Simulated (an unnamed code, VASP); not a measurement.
**Cross-check of AlP between VASP and the unnamed code**

Wanted: the spread between two codes on one cell, functional and k mesh. The cell is taken from a series of runs on this material, whose earlier steps may have relaxed, scaled, displaced or heated it; both programs get it as it stands.

Calculated with the unnamed code; plane waves, with VASP 6.6.1 beside it; LDA.

## Step 1: The starting structure

The structure is orthorhombic, space group Imm2 (No. 44). Conventional cell: a = 3.840 Å, b = 3.958 Å, c = 5.348 Å, α = 90.00°, β = 90.00°, γ = 90.00°. Al has 4 P at 2.35 to 2.37 Å nearest. Nearest to P lie 4 Al at 2.35 to 2.37 Å. Farther neighbours are not listed.

## Step 2: unnamed code: zone-centre phonons, LDA, pair 1

The unnamed code runs on its PAW soft_1 files.

Second derivatives magnify differences that forces hide, and they need a tight electronic threshold.

File input.yaml:

```yaml
crystal:
  lattice:
    - [0.0415803277, 2.7568771577, 2.6739804774]
    - [2.7568771577, 0.0415803277, 2.6739804774]
    - [2.7984574852, 2.7984574852, -2.0e-10]
  atoms:
    - { symbol: Al, position: [-0.0023392573, -0.0023392573, 0.0023392573] }
    - { symbol: P, position: [0.7523392573, 0.7523392573, 0.7476607427] }
kpoints:
  mp_grid: { grid: [12, 12, 12] }
hamiltonian:
  xc: lda
  pseudopotentials: { kind: paw, paw: { folder: soft_1 }, xc_functional: pbe }
scf:
  occupations: { method: fixed }
output:
  eigenvalues: true
phonons:
  method: dfpt
```

Launch:

```sh
> dft run input.yaml --threads 4 --pin off --max-ram 10240MiB --backend cpu --events-out ev --progress --plain --runs-dir out
```

Numbers of over 12 decimals in the logs are rounded to 6 here.

Output:

```text
zone centre: on kpoints.mp_grid the ground state, and the responses unless they are solved on pairs of k-points, stand on 476 of the mesh's 1728 k-points, reduced under 2 symmetry operations, with k and −k counted as one. Each operation leaves every solved displacement unchanged or reverses it
Engine: dft, aarch64-unknown-linux-gnu
Pseudopotentials: kind: paw
Pseudopotential: Al, paw, valence charge 3, recommended cutoff 420 eV (normal), soft_1/Al.paw
Pseudopotential: P, paw, valence charge 5, recommended cutoff 420 eV (normal), soft_1/P.paw
Functional definition: SPW92
  exchange = slater_x
  correlation = pw_c
Crystal: 2 atoms, lattice volume = 40.637 Å³
Basis set: ecut = 420 eV, 797 PW (Γ), exchange–correlation on 54×54×54 points (8 copies of the dense FFT grid, shifted against one another)
Bands: 8, of which v1, the nominal top of the filled ones, is band 4 counted from 1 (3 counted from 0)
Symmetry: 4 space group operations
k-points: 476 of 1728 (irreducible under 2 space group operations, time reversal used)
Non-local potential: Al, projectors of the file, l = 0: 2, l = 1: 2, l = 2: 1
Non-local potential: P, projectors of the file, l = 0: 2, l = 1: 2, l = 2: 1
PAW form: soft (Blöchl's): semilocal exchange-correlation on the pseudo side does not see the compensation charge
PAW frozen core: Al, regenerated for the run's functional, and the local potential with it (the file was generated under x = pbe(κ = 0.804, μ = 0.219515), c = pbe(β = 0.066725))
PAW frozen core: P, regenerated for the run's functional, and the local potential with it (the file was generated under x = pbe(κ = 0.804, μ = 0.219515), c = pbe(β = 0.066725))
PAW one-centre angular grid: Al, 110 points (default); XC on 64 Gauss nodes
PAW one-centre angular grid: P, 110 points (default); XC on 64 Gauss nodes
Initial density: superposition of atomic densities (chi_scale 0.1, normalization cell, long waves kept (reshape's long-wave potential 0.00 eV rms))
Initial wavefunctions: pseudopotential atomic-orbital guess
Functional: x = slater, c = lda
SCF iter   1: F=—  HF=-1240.405245 eV  |F-HF|=—  |Δ(HF+E_count)|=         —  Δρ=4.46e-2  dr2=1.06e0  ethr=3.10e-3  ⟨swp⟩=5.3  Hψ=28194  notcnv=0  defer=933
preconditioner: auto → none  [insulator: Δε(μ)=1.930 eV  Ē_g=10.172 eV  n_scr=8 (ndim 8)  ℏωp=16.5 eV  f_vac=0.000  ε∞_Penn≈3.6]
SCF iter   2: F=—  HF=-1240.059361 eV  |F-HF|=—  |Δ(HF+E_count)|=   3.46e-1  Δρ=1.78e-2  dr2=9.09e-2  ethr=3.10e-3  ⟨swp⟩=3.4  Hψ=11029  notcnv=0  defer=920
SCF iter   3: F=—  HF=-1240.031223 eV  |F-HF|=—  |Δ(HF+E_count)|=   2.81e-2  Δρ=5.95e-3  dr2=1.14e-2  ethr=1.14e-3  ⟨swp⟩=2.1  Hψ=4802  notcnv=0  defer=943
SCF iter   4: F=—  HF=-1240.027738 eV  |F-HF|=—  |Δ(HF+E_count)|=   3.48e-3  Δρ=5.18e-4  dr2=1.08e-4  ethr=1.42e-4  ⟨swp⟩=2.9  Hψ=5874  notcnv=0  defer=937
SCF iter   5: F=—  HF=-1240.027712 eV  |F-HF|=—  |Δ(HF+E_count)|=   2.57e-5  Δρ=5.70e-5  dr2=1.58e-6  ethr=1.35e-6  ⟨swp⟩=2.5  Hψ=6516  notcnv=0  defer=936
SCF iter   6: F=—  HF=-1240.027712 eV  |F-HF|=—  |Δ(HF+E_count)|=   4.96e-7  Δρ=1.97e-5  dr2=6.86e-8  ethr=1.97e-8  ⟨swp⟩=2.7  Hψ=5995  notcnv=0  defer=664
SCF iter   7: F=—  HF=-1240.027712 eV  |F-HF|=—  |Δ(HF+E_count)|=  7.83e-10  Δρ=3.64e-6  dr2=3.22e-9  ethr=8.57e-10  ⟨swp⟩=2.3  Hψ=5500  notcnv=0  defer=612
SCF iter   8: F=-1240.027712 eV  HF=-1240.027712 eV  |F-HF|=1.82e-12  |Δ(HF+E_count)|=  5.51e-10  Δρ=1.91e-7  dr2=1.17e-11  ethr=1.25e-12  ⟨swp⟩=8.6  Hψ=33654  notcnv=0
SCF 1 converged in 8 iterations: F = -1240.027712 eV  dr2 = 1.17e-11
  greatest PAW one-centre occupation: 0.770 electrons in one spin orbital (limit 2), on the P atom at site 1 (counted from 0), in its partial waves of l = 0
DFPT response loops at Γ: preconditioner auto → none (the input reference at scf.mixing.eps_inf says where Resta's filter doesn't serve); β = 0.50; Broyden in place of MSR1
SCF converged after 8 iterations
Free energy (F): -1240.027712 eV
Harris-Foulkes:  -1240.027712 eV  (|F-HF|=1.82e-12)
Internal energy: -1240.027712 eV  (E = F + TS)
E sigma→0 (E₀):  -1240.027712 eV
Fermi energy:    4.955176 eV
--- Per-component energies (eV) ---
  E_band       = 3.262287
  E_kinetic    = 92.127684
  E_local      = -79.795505  (includes V_loc(G=0)·N_el)
  E_nonlocal   = 44.510113
  E_hartree    = 24.835527
  E_xc         = -109.840050
  E_vxc        = -91.063227  (∫ρ·V_xc dr)
  E_paw        = -974.608116  (= ΣΔE_a)
  E_vpaw       = -12.187841  (= ΣTr[D̂ρ^β])
  E_aug_tail   = -0.000004  (compensation charges beyond the density's cutoff)
  E_ewald      = -237.430429
  E_core_change = 0.173068  (= ΣΔE_core)
  E_smearing   = -0.000000  (= −TS)
  E_closure    = -0.000000  (closes the sum)
  Σ components = -1240.027712   (vs F -1240.027712, Δ=0.00e0)
--- Band table (eV; the first three rows and the last of 476) ---
  k-point 0: bands = ["-6.6452", "4.7132", "4.9438", "4.9552", "7.9244", "9.1862", "9.3783", "9.5468"]
  k-point 1: bands = ["-6.5694", "4.1254", "4.8297", "4.8672", "8.3538", "9.3204", "9.4780", "9.6746"]
  k-point 2: bands = ["-6.3477", "2.8807", "4.6782", "4.6792", "8.4365", "9.6699", "9.9232", "10.3273"]
  k-point 475: bands = ["-4.2062", "-0.3459", "2.4406", "2.7947", "6.1585", "7.0725", "15.6479", "15.7669"]
--- Phonons (Γ-DFPT): 4 representative perturbations + reference, on 476 of 1728 k-points (Σ response iterations 12) ---
  k mesh reduced under 2 symmetry operations, with k and −k counted as one. Each operation leaves every solved displacement unchanged or reverses it
  ASR residual: 9.805e-5 → 0.000e0 eV/Å²; symmetrization residual: 5.353e-7 eV/Å²
  ASR residual per site (eV/Å²): 4.53e-5 9.80e-5
  Γ frequencies (cm⁻¹): 0.00 0.00 0.00 428.69 429.76 438.36
  non-analytic LO–TO correction: not included (Born effective charges unavailable; polar crystals: no LO–TO splitting at Γ)
```

Wall time 13 s (4 threads of Arm Neoverse V2, shared host); peak memory 0.67 GiB.

## Step 3: VASP: zone-centre phonons, LDA, pair 1

The same cell, functional (in two slightly different forms) and mesh now go to VASP, with its own data sets.

Lines of VASP's logs that name or quote its potential files are left out.

File INCAR:

```
SYSTEM = AlP
PREC = Accurate
ENCUT = 500
EDIFF = 1E-08
NELM = 120
ISMEAR = 0
SIGMA = 0.01
LREAL = .FALSE.
ALGO = Normal
GGA = CA
NBANDS = 10
LORBIT = 11
LWAVE = .FALSE.
LCHARG = .FALSE.
ISIF = 2
IBRION = 8
LASPH = .TRUE.
GGA_COMPAT = .FALSE.
EFERMI = MIDGAP
KPAR = 2
```

File POSCAR:

```
AlP
1.0
    0.0415803277      2.7568771577      2.6739804774
    2.7568771577      0.0415803277      2.6739804774
    2.7984574852      2.7984574852     -0.0000000002
Al P
1 1
Direct
    0.9976607427      0.9976607427      0.0023392573
    0.7523392573      0.7523392573      0.7476607427
```

File KPOINTS:

```
Automatic mesh
0
Gamma
12 12 12
0 0 0
```

PAW data sets: Al and P (LDA family, release 64).

Launch:

```sh
> mpirun -np 2 vasp_std
```

Output:

```text
[banner, memory and clock lines left out]
running    2 mpi-ranks, on    1 nodes
 distrk:  each k-point on    1 cores,    2 groups
 distr:  one band on    1 cores,    1 groups

 POSCAR found type information on POSCAR AlP
 POSCAR found :  2 types and       2 ions
 LDA part: xc-table for (Slater(with rela. corr.)+CA(PZ))
 , standard interpolation
 POSCAR, INCAR and KPOINTS ok, starting setup
 FFT: planning ... GRIDC
 FFT: planning ... GRID_SOFT
 FFT: planning ... GRID
 WAVECAR not read
 entering main loop
       N       E                     dE             d eps       ncg     rms          rms(c)
DAV:   1     0.100406186160E+02    0.10041E+02   -0.30717E+03  5672   0.590E+02
DAV:   2    -0.110138396450E+02   -0.21054E+02   -0.20039E+02  7394   0.900E+01
DAV:   3    -0.118272173351E+02   -0.81338E+00   -0.81195E+00  7148   0.178E+01
DAV:   4    -0.118331132534E+02   -0.58959E-02   -0.58953E-02  6942   0.180E+00
DAV:   5    -0.118331751063E+02   -0.61853E-04   -0.61852E-04  6882   0.171E-01    0.464E+00
DAV:   6    -0.114694217465E+02    0.36375E+00   -0.73681E-01  6238   0.336E+00    0.288E+00
DAV:   7    -0.114053238388E+02    0.64098E-01   -0.22862E-01  7034   0.202E+00    0.144E+00
DAV:   8    -0.114001886504E+02    0.51352E-02   -0.17921E-02  6080   0.659E-01    0.190E-01
DAV:   9    -0.114000195424E+02    0.16911E-03   -0.12301E-03  6176   0.188E-01    0.608E-02
DAV:  10    -0.114000336353E+02   -0.14093E-04   -0.45696E-05  6616   0.383E-02    0.177E-02
DAV:  11    -0.114000358262E+02   -0.21910E-05   -0.51621E-06  6572   0.133E-02    0.129E-02
DAV:  12    -0.114000356043E+02    0.22193E-06   -0.10563E-06  6254   0.464E-03    0.152E-03
DAV:  13    -0.114000356120E+02   -0.77155E-08   -0.53106E-08  6384   0.143E-03
   1 F= -.11400036E+02 E0= -.11400036E+02  d E =0.000000E+00
 Linear response reoptimize wavefunctions to high precision
DAV:   1    -0.114000356123E+02   -0.27921E-09   -0.68925E-09  6602   0.390E-04
DAV:   2    -0.114000356123E+02   -0.32003E-10   -0.26295E-10  3274   0.113E-04
 Linear response DOF=           4
 Linear response progress:
  Degree of freedom:   1/  4
       N       E                     dE             d eps       ncg     rms          rms(c)
RMM:   1    -0.722113895924E-02   -0.72211E-02   -0.95097E-04 42708   0.575E-01
RMM:   2    -0.595707810734E-02    0.12641E-02   -0.47896E-04 26974   0.138E-01    0.684E-02
RMM:   3    -0.589217810465E-02    0.64900E-04   -0.27989E-05 28748   0.296E-02    0.401E-02
RMM:   4    -0.588661768946E-02    0.55604E-05   -0.23502E-05 27952   0.266E-02    0.633E-03
RMM:   5    -0.587696806204E-02    0.96496E-05   -0.10558E-06 29267   0.635E-03    0.907E-04
RMM:   6    -0.587523923918E-02    0.17288E-05   -0.27622E-08 29787   0.107E-03    0.410E-04
RMM:   7    -0.587370913901E-02    0.15301E-05   -0.38782E-10 29633   0.392E-04    0.751E-05
RMM:   8    -0.587370616584E-02    0.29732E-08    0.32947E-08 30344   0.743E-05    0.306E-05
 first order change of Fermi-energy   0.24938E-05
 force on displaced ion       1 direction 1 :  -9.993   0.225   0.000
 Linear response progress:
  Degree of freedom:   2/  4
       N       E                     dE             d eps       ncg     rms          rms(c)
RMM:   1    -0.689247370362E-02   -0.68925E-02   -0.61488E-04 13190   0.559E-01
RMM:   2    -0.582586971337E-02    0.10666E-02   -0.44858E-04  8700   0.134E-01    0.659E-02
RMM:   3    -0.575595916915E-02    0.69911E-04   -0.21466E-05  9210   0.281E-02    0.391E-02
RMM:   4    -0.573923423630E-02    0.16725E-04   -0.19681E-05  8954   0.258E-02    0.539E-03
RMM:   5    -0.572862543496E-02    0.10609E-04   -0.89378E-07  9390   0.584E-03    0.929E-04
RMM:   6    -0.572628910881E-02    0.23363E-05   -0.33870E-08  9521   0.106E-03    0.403E-04
RMM:   7    -0.572494343144E-02    0.13457E-05   -0.13857E-08  9489   0.348E-04    0.848E-05
RMM:   8    -0.572488282737E-02    0.60604E-07   -0.60263E-10  9704   0.684E-05    0.321E-05
RMM:   9    -0.572489118042E-02   -0.83530E-08   -0.11203E-10  9677   0.242E-05    0.416E-06
 first order change of Fermi-energy   0.43318E+00
 force on displaced ion       1 direction 3 :  -0.000  -0.000  -9.816
 Linear response progress:
  Degree of freedom:   3/  4
       N       E                     dE             d eps       ncg     rms          rms(c)
RMM:   1    -0.502706430531E-01   -0.50271E-01    0.40384E-02 41408   0.148E+00
RMM:   2    -0.490720741847E-01    0.11986E-02   -0.10787E-03 26863   0.218E-01    0.115E-01
RMM:   3    -0.493257348597E-01   -0.25366E-03   -0.15122E-04 28089   0.593E-02    0.610E-02
RMM:   4    -0.497767347553E-01   -0.45100E-03   -0.10012E-04 27934   0.447E-02    0.140E-02
RMM:   5    -0.497691750736E-01    0.75597E-05   -0.59040E-06 29167   0.136E-02    0.599E-03
RMM:   6    -0.497698706794E-01   -0.69561E-06   -0.67159E-08 30061   0.188E-03    0.511E-03
RMM:   7    -0.497732085512E-01   -0.33379E-05   -0.82534E-08 29569   0.106E-03    0.760E-04
RMM:   8    -0.497725133588E-01    0.69519E-06   -0.30600E-09 30759   0.196E-04    0.135E-04
RMM:   9    -0.497722492768E-01    0.26408E-06    0.21407E-08 30166   0.619E-05    0.141E-05
RMM:  10    -0.497722894986E-01   -0.40222E-07   -0.25708E-08 31747   0.123E-05    0.767E-06
RMM:  11    -0.497722933630E-01   -0.38644E-08   -0.10689E-08 29434   0.476E-06    0.293E-06
 first order change of Fermi-energy   0.61343E-04
 force on displaced ion       2 direction 1 :  -9.990   0.226   0.000
 Linear response progress:
  Degree of freedom:   4/  4
       N       E                     dE             d eps       ncg     rms          rms(c)
RMM:   1    -0.498307106276E-01   -0.49831E-01    0.39448E-02 13083   0.147E+00
RMM:   2    -0.488220294813E-01    0.10087E-02   -0.10218E-03  8682   0.212E-01    0.111E-01
RMM:   3    -0.490684109256E-01   -0.24638E-03   -0.13090E-04  9000   0.563E-02    0.592E-02
RMM:   4    -0.495021989953E-01   -0.43379E-03   -0.87343E-05  9009   0.426E-02    0.136E-02
RMM:   5    -0.494953468092E-01    0.68522E-05   -0.54288E-06  9336   0.129E-02    0.574E-03
RMM:   6    -0.494957184081E-01   -0.37160E-06   -0.60753E-08  9602   0.177E-03    0.478E-03
RMM:   7    -0.494978227005E-01   -0.21043E-05   -0.25153E-08  9489   0.870E-04    0.839E-04
RMM:   8    -0.494971830520E-01    0.63965E-06   -0.14871E-09  9790   0.167E-04    0.162E-04
RMM:   9    -0.494971625724E-01    0.20480E-07    0.33242E-10  9879   0.364E-05    0.250E-05
RMM:  10    -0.494971527067E-01    0.98657E-08    0.15293E-08  9996   0.948E-06    0.109E-05
 first order change of Fermi-energy  -0.43255E+00
 force on displaced ion       2 direction 3 :  -0.000  -0.000  -9.816
 Linear response finished
```

OUTCAR, selected parts (step 3):

```text
ion  position               nearest neighbor table
   1  0.998  0.998  0.002-   2 2.35   2 2.35   2 2.37   2 2.37
   2  0.752  0.752  0.748-   1 2.35   1 2.35   1 2.37   1 2.37

  LATTYP: Found a body centered orthorhombic cell.
 ALAT       =     3.8400096029
 B/A-ratio  =     1.0306267272
 C/A-ratio  =     1.3926946826

 Subroutine GETGRP returns: Found  4 space group operations
 (whereof  4 operations were pure point group operations)

The static configuration has the point symmetry C_2v.

 Found    280 irreducible k-points:

   k-points           NKPTS =    280   k-points in BZ     NKDIM =    280   number of bands    NBANDS=     10

   dimension x,y,z NGX =    28 NGY =   28 NGZ =   30
   dimension x,y,z NGXF=    56 NGYF=   56 NGZF=   60

   ENCUT  =  500.0 eV  36.75 Ry    6.06 a.u.   7.00  7.00  7.22*2*pi/ulx,y,z

   NELECT =       8.0000    total number of electrons

 k-points in reciprocal lattice and weights: Automatic mesh
   0.00000000  0.00000000  0.00000000       0.001
   0.08333333  0.00000000 -0.00000000       0.002
   0.16666667  0.00000000 -0.00000000       0.002
   0.25000000  0.00000000  0.00000000       0.002
   0.33333333 -0.00000000 -0.00000000       0.002
   0.41666667 -0.00000000 -0.00000000       0.002
   0.50000000  0.00000000  0.00000000       0.001
   0.08333333  0.08333333 -0.00000000       0.001
   0.16666667  0.08333333 -0.00000000       0.002
[...]
0.25000000  0.25000000  0.50000000       0.001
  -0.25000000  0.25000000  0.50000000       0.001

 average (electrostatic) potential at core
       1 -73.2712       2 -83.7507

  Total       -0.4408039     -0.4408039      0.0119623     -0.4567799      0.0000000      0.0000000
  in kB      -17.3792808    -17.3792808      0.4716308    -18.0091559      0.0000000      0.0000000
  external PRESSURE =     -11.4289769 kB  Pullay stress =       0.0000000 kB

  energy-cutoff  :      500.00
  volume of cell :       40.64
      direct lattice vectors                 reciprocal lattice vectors
     0.041580328  2.756877158  2.673980477    -0.184141930  0.184141930  0.186987154
     2.756877158  0.041580328  2.673980477     0.184141930 -0.184141930  0.186987154
     2.798457485  2.798457485 -0.000000000     0.178669857  0.178669857 -0.186987154

 POSITION                                       TOTAL-FORCE (eV/Angst)
 -----------------------------------------------------------------------------------
      2.79846      2.79846      5.33545        -0.000000     -0.000000     -0.001915
      4.19769      4.19769      4.02348         0.000000      0.000000      0.001915
 -----------------------------------------------------------------------------------
    total drift:                                0.000000      0.000000      0.000003

 Eigenvectors and eigenvalues of the dynamical matrix
 ----------------------------------------------------

   1 f  =   13.159298 THz    82.682310 2PiTHz  438.946942 cm-1    54.422460 meV
             X         Y         Z           dx          dy          dz
      2.798457  2.798457  5.335451     0.516976   -0.516976    0.000000
      4.197686  4.197686  4.023481    -0.482427    0.482427   -0.000000

   2 f  =   12.898500 THz    81.043665 2PiTHz  430.247642 cm-1    53.343885 meV
             X         Y         Z           dx          dy          dz
      2.798457  2.798457  5.335451     0.000000    0.000000    0.731071
      4.197686  4.197686  4.023481    -0.000000   -0.000000   -0.682301

   3 f  =   12.865586 THz    80.836863 2PiTHz  429.149767 cm-1    53.207766 meV
             X         Y         Z           dx          dy          dz
      2.798457  2.798457  5.335451     0.516986    0.516986   -0.000000
      4.197686  4.197686  4.023481    -0.482417   -0.482417    0.000000

   4 f/i=    0.000204 THz     0.001283 2PiTHz    0.006813 cm-1     0.000845 meV
             X         Y         Z           dx          dy          dz
      2.798457  2.798457  5.335451     0.000000   -0.000000   -0.682301
      4.197686  4.197686  4.023481     0.000000   -0.000000   -0.731071

   5 f/i=    0.001040 THz     0.006532 2PiTHz    0.034676 cm-1     0.004299 meV
             X         Y         Z           dx          dy          dz
      2.798457  2.798457  5.335451     0.482427   -0.482427    0.000000
      4.197686  4.197686  4.023481     0.516976   -0.516976    0.000000

   6 f/i=    0.001281 THz     0.008048 2PiTHz    0.042726 cm-1     0.005297 meV
             X         Y         Z           dx          dy          dz
      2.798457  2.798457  5.335451    -0.482417   -0.482417    0.000000
      4.197686  4.197686  4.023481    -0.516986   -0.516986    0.000000

 ELASTIC MODULI CONTR FROM IONIC RELAXATION (kBar)
 Direction    XX          YY          ZZ          XY          YZ          ZX
 --------------------------------------------------------------------------------
 XX          -1.3372     -1.3372     -2.5540     18.5544      0.0000     -0.0000
 YY          -1.3372     -1.3372     -2.5540     18.5544     -0.0000      0.0000
 ZZ          -2.5540     -2.5540     -4.8780     35.4376      0.0000      0.0000
 XY          18.5544     18.5544     35.4376   -257.4450      0.0000      0.0000
 YZ           0.0000     -0.0000      0.0000      0.0000   -248.1491     36.7544
 ZX          -0.0000      0.0000      0.0000      0.0000     36.7544   -238.4945
 --------------------------------------------------------------------------------
```

The gap is read on the k-mesh alone, so it is an upper bound where the band edges lie off the mesh. Energies printed during the response cycles are not total energies of the cell.

## Step 4: Comparison

Known differences besides the potentials themselves: the two LDA forms differ slightly; fixed occupations in the unnamed code, narrow Gaussian smearing in VASP; the cutoff is 420 eV in the unnamed code and 500 eV in VASP; VASP's log shows a relativistic correction to its local exchange, the unnamed code's none. Total energies have different zeros and are not compared.

Compared:

| quantity | unnamed code | VASP | difference |
| --- | --- | --- | --- |
| optical mode 1 (cm⁻¹) | 428.7 | 429.1 | -0.11 % |
| optical mode 2 (cm⁻¹) | 429.8 | 430.2 | -0.11 % |
| optical mode 3 (cm⁻¹) | 438.4 | 438.9 | -0.13 % |

Modes are paired by rising frequency, not by their patterns, so a pair may set unlike modes beside each other; they are those without the splitting of longitudinal modes.

(Part 1 of 2 ends here.)

[Lines on the potential files, build, host, timing and source positions are cut from VASP's logs without a mark.]

[Logs are printed without paths, hosts, clocks, repeated set-up lines and the standing remarks that a program may print on its own settings, such as how far it seeks lower states.]

[Hosts, paths, dates, database ids (printed as entryN), source tags and the programs' standing remarks are cut or masked in the printed files.]

[VASP runs that did not converge can be left out without a line of their own.]
